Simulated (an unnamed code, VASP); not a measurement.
# ZrS2: VASP beside the unnamed code, part 3 of 3

One calculation is typed for both programs; each brings its own data sets. How far apart do they land? The cell is taken from a series of runs on this material, whose earlier steps may have relaxed, scaled, displaced or heated it; both programs get it as it stands.

VASP 6.6.1 and the unnamed code.

So far: Set-up; the unnamed code: zone-centre phonons, PBEsol, pair 1; VASP: zone-centre phonons, PBEsol, pair 1.

**4. Differences**

Known differences besides the potentials themselves: fixed occupations in the unnamed code, narrow Gaussian smearing in VASP; the cutoff is 420 eV in the unnamed code and 500 eV in VASP; the unnamed code makes its cores anew for this functional, VASP keeps those of its PBE data sets. Total energies have different zeros and are not compared.

Both answers:

```csv
quantity,unnamed code,VASP,difference
optical mode 1 to 2 (cm⁻¹),158.0,159.9,-1.17 %
optical mode 3 to 4 (cm⁻¹),250.1,250.6,-0.21 %
optical mode 5 (cm⁻¹),312.6,312.9,-0.11 %
optical mode 6 (cm⁻¹),323.2,324.2,-0.31 %
```

Modes are paired by rising frequency, not by their patterns, so a pair may set unlike modes beside each other; they are those without the splitting of longitudinal modes.

**5. The unnamed code: zone-centre phonons, PBEsol, pair 2**

Second derivatives magnify differences that forces hide, and they need a tight electronic threshold.

The cell is taken from a series of runs on this material, whose earlier steps may have relaxed, scaled, displaced or heated it; both programs get it as it stands.

Input file input.yaml:

```yaml
crystal:
  lattice:
    - [3.6279425759, 0.0, 0.0]
    - [-1.8139712879, 3.1418904342, 0.0]
    - [0.0, 0.0, 5.8866989537]
  atoms:
    - { symbol: Zr, position: [0.0, 0.0, 0.0] }
    - { symbol: S, position: [0.6666666667, 0.3333333333, 0.7532235576] }
    - { symbol: S, position: [0.3333333333, 0.6666666667, 0.2467764424] }
kpoints:
  mp_grid: { grid: [9, 9, 4] }
hamiltonian:
  xc: pbesol
scf:
  occupations: { method: fixed }
output:
  eigenvalues: true
phonons:
  method: dfpt
basis:
  ecutwfc: 340
```

Command:

```bash
$ dft run input.yaml --threads 4 --pin off --max-ram 14336MiB --backend cpu --events-out ev --progress --plain --runs-dir out
```

Numbers of over 12 decimals in the logs are rounded to 6 here.

Log:

```text
Warning: basis.ecutwfc = 340 eV is below the records' recommended 420 eV, and the density's cutoff is lower with it unless basis.ecutrho_ratio is high enough to keep the records' density cutoff: compare with a run at a higher cutoff
[...]
Crystal: 3 atoms, lattice volume = 67.100 Å³
Basis set: ecut = 340 eV, 989 PW (Γ), exchange–correlation on 48×48×72 points (8 copies of the dense FFT grid, shifted against one another)
[...]
ASR residual: 1.678e-5 → 0.000e0 eV/Å²; symmetrization residual: 7.279e-6 eV/Å²
  ASR residual per site (eV/Å²): 1.68e-5 1.04e-5 1.04e-5
  Γ frequencies (cm⁻¹): 0.00 0.00 0.00 158.70 158.70 250.47 250.47 312.98 323.50
  non-analytic LO–TO correction: not included (Born effective charges unavailable; polar crystals: no LO–TO splitting at Γ)
[key lines of the parts left out:]
SCF converged after 9 iterations
Free energy (F): -5903.144648 eV
Fermi energy:    7.192679 eV
```

Elapsed: 7.8 s, on 4 threads of Arm Neoverse V1, shared host; peak memory 0.56 GiB.

**6. VASP: zone-centre phonons, PBEsol, pair 2**

The same cell, functional and mesh now go to VASP, with its own data sets.

Input file INCAR:

```
SYSTEM = ZrS2
PREC = Accurate
ENCUT = 500
EDIFF = 1E-08
NELM = 120
ISMEAR = 0
SIGMA = 0.01
LREAL = .FALSE.
ALGO = Normal
GGA = PS
NBANDS = 18
LASPH = .TRUE.
LORBIT = 11
LWAVE = .FALSE.
LCHARG = .FALSE.
ISIF = 2
IBRION = 8
GGA_COMPAT = .FALSE.
EFERMI = MIDGAP
KPAR = 2
```

Input file POSCAR:

```
ZrS2
1.0
    3.6279425759      0.0000000000      0.0000000000
   -1.8139712879      3.1418904342      0.0000000000
    0.0000000000      0.0000000000      5.8866989537
Zr S
1 2
Direct
    0.0000000000      0.0000000000      0.0000000000
    0.6666666667      0.3333333333      0.7532235576
    0.3333333333      0.6666666667      0.2467764424
```

Input file KPOINTS:

```
Automatic mesh
0
Gamma
9 9 4
0 0 0
```

The projector-augmented-wave data sets are Zr_sv and S (PBE family, release 64).

Command:

```bash
$ mpirun -np 2 vasp_std
```

Log:

```text
[banner, memory and clock lines left out]
running    2 mpi-ranks, on    1 nodes
[...]
[... a notice as in an earlier step ...]

 LDA part: xc-table for (Slater+PW92), standard interpolation
 POSCAR, INCAR and KPOINTS ok, starting setup
[...]
entering main loop
       N       E                     dE             d eps       ncg     rms          rms(c)
[... 17 cycles as in an earlier step ...]
   1 F= -.22559530E+02 E0= -.22559530E+02  d E =0.000000E+00
 Linear response reoptimize wavefunctions to high precision
[... 2 cycles as in an earlier step ...]
 Linear response DOF=           4
 Linear response progress:
  Degree of freedom:   1/  4
       N       E                     dE             d eps       ncg     rms          rms(c)
[... 18 cycles as in an earlier step ...]
 first order change of Fermi-energy   0.10876E-03
 force on displaced ion       1 direction 1 :  -3.608   0.000   0.000
 Linear response progress:
  Degree of freedom:   2/  4
       N       E                     dE             d eps       ncg     rms          rms(c)
[... 17 cycles as in an earlier step ...]
 first order change of Fermi-energy  -0.48149E-04
 force on displaced ion       1 direction 3 :   0.000  -0.000 -14.555
 Linear response progress:
  Degree of freedom:   3/  4
       N       E                     dE             d eps       ncg     rms          rms(c)
[... 17 cycles as in an earlier step ...]
 first order change of Fermi-energy  -0.35239E-04
 force on displaced ion       2 direction 1 :  -4.577  -0.001  -0.001
 Linear response progress:
  Degree of freedom:   4/  4
       N       E                     dE             d eps       ncg     rms          rms(c)
[... 24 cycles as in an earlier step ...]
 first order change of Fermi-energy   0.18927E+00
 force on displaced ion       2 direction 3 :  -0.000   0.000  -9.411
 Linear response finished
```

From OUTCAR (step 6):

```text
[... 4 parts as in an earlier step ...]
```

**7. Differences**

What differs besides the data sets and the points named for the pairs above, as far as they apply: the cutoff is 340 eV in the unnamed code and 500 eV in VASP; the unnamed code's log warns that its cutoff lies below the recommended one. Total energies have different zeros and are not compared.

The two programs side by side:

```csv
quantity,unnamed code,VASP,difference
optical mode 1 to 2 (cm⁻¹),158.7,159.9,-0.76 %
optical mode 3 to 4 (cm⁻¹),250.5,250.6,-0.07 %
optical mode 5 (cm⁻¹),313.0,312.9,+0.01 %
optical mode 6 (cm⁻¹),323.5,324.2,-0.20 %
```

Modes are paired by rising frequency, not by their patterns, so a pair may set unlike modes beside each other; they are those without the splitting of longitudinal modes.

**8. What came out**

```json
{"r.m.s. difference of the optical zone-centre modes, each program's sorted by frequency (zone-centre phonons, PBEsol, pair 1)": "1.2 cm⁻¹", "difference in optical mode 1 to 2 (zone-centre phonons, PBEsol, pair 1)": "-1.2 %", "r.m.s. difference of the optical zone-centre modes, each program's sorted by frequency (zone-centre phonons, PBEsol, pair 2)": "0.75 cm⁻¹", "difference in optical mode 1 to 2 (zone-centre phonons, PBEsol, pair 2)": "-0.8 %"}
```

**Reading.** The r.m.s. difference of the optical zone-centre modes, each program's sorted by frequency is 1.2 cm⁻¹ (zone-centre phonons, PBEsol, pair 1). Among the rows given in per cent, the largest difference of the zone-centre phonons, PBEsol, pair 1 pair is in optical mode 1 to 2, -1.2 %. Among the rows given in per cent, the largest difference of the zone-centre phonons, PBEsol, pair 2 pair is in optical mode 1 to 2, -0.8 %. Pairs 1 and 2 hold one cell, so they aren't independent. How closely two codes agree says nothing of how well the functional describes the real material.

[Lines on the potential files, build, host, timing and source positions are cut from VASP's logs without a mark.]

[Logs are printed without paths, hosts, clocks, repeated set-up lines and the standing remarks that a program may print on its own settings, such as how far it seeks lower states.]

[Hosts, paths, dates, database ids (printed as entryN), source tags and the programs' standing remarks are cut or masked in the printed files.]

[VASP runs that did not converge can be left out without a line of their own.]
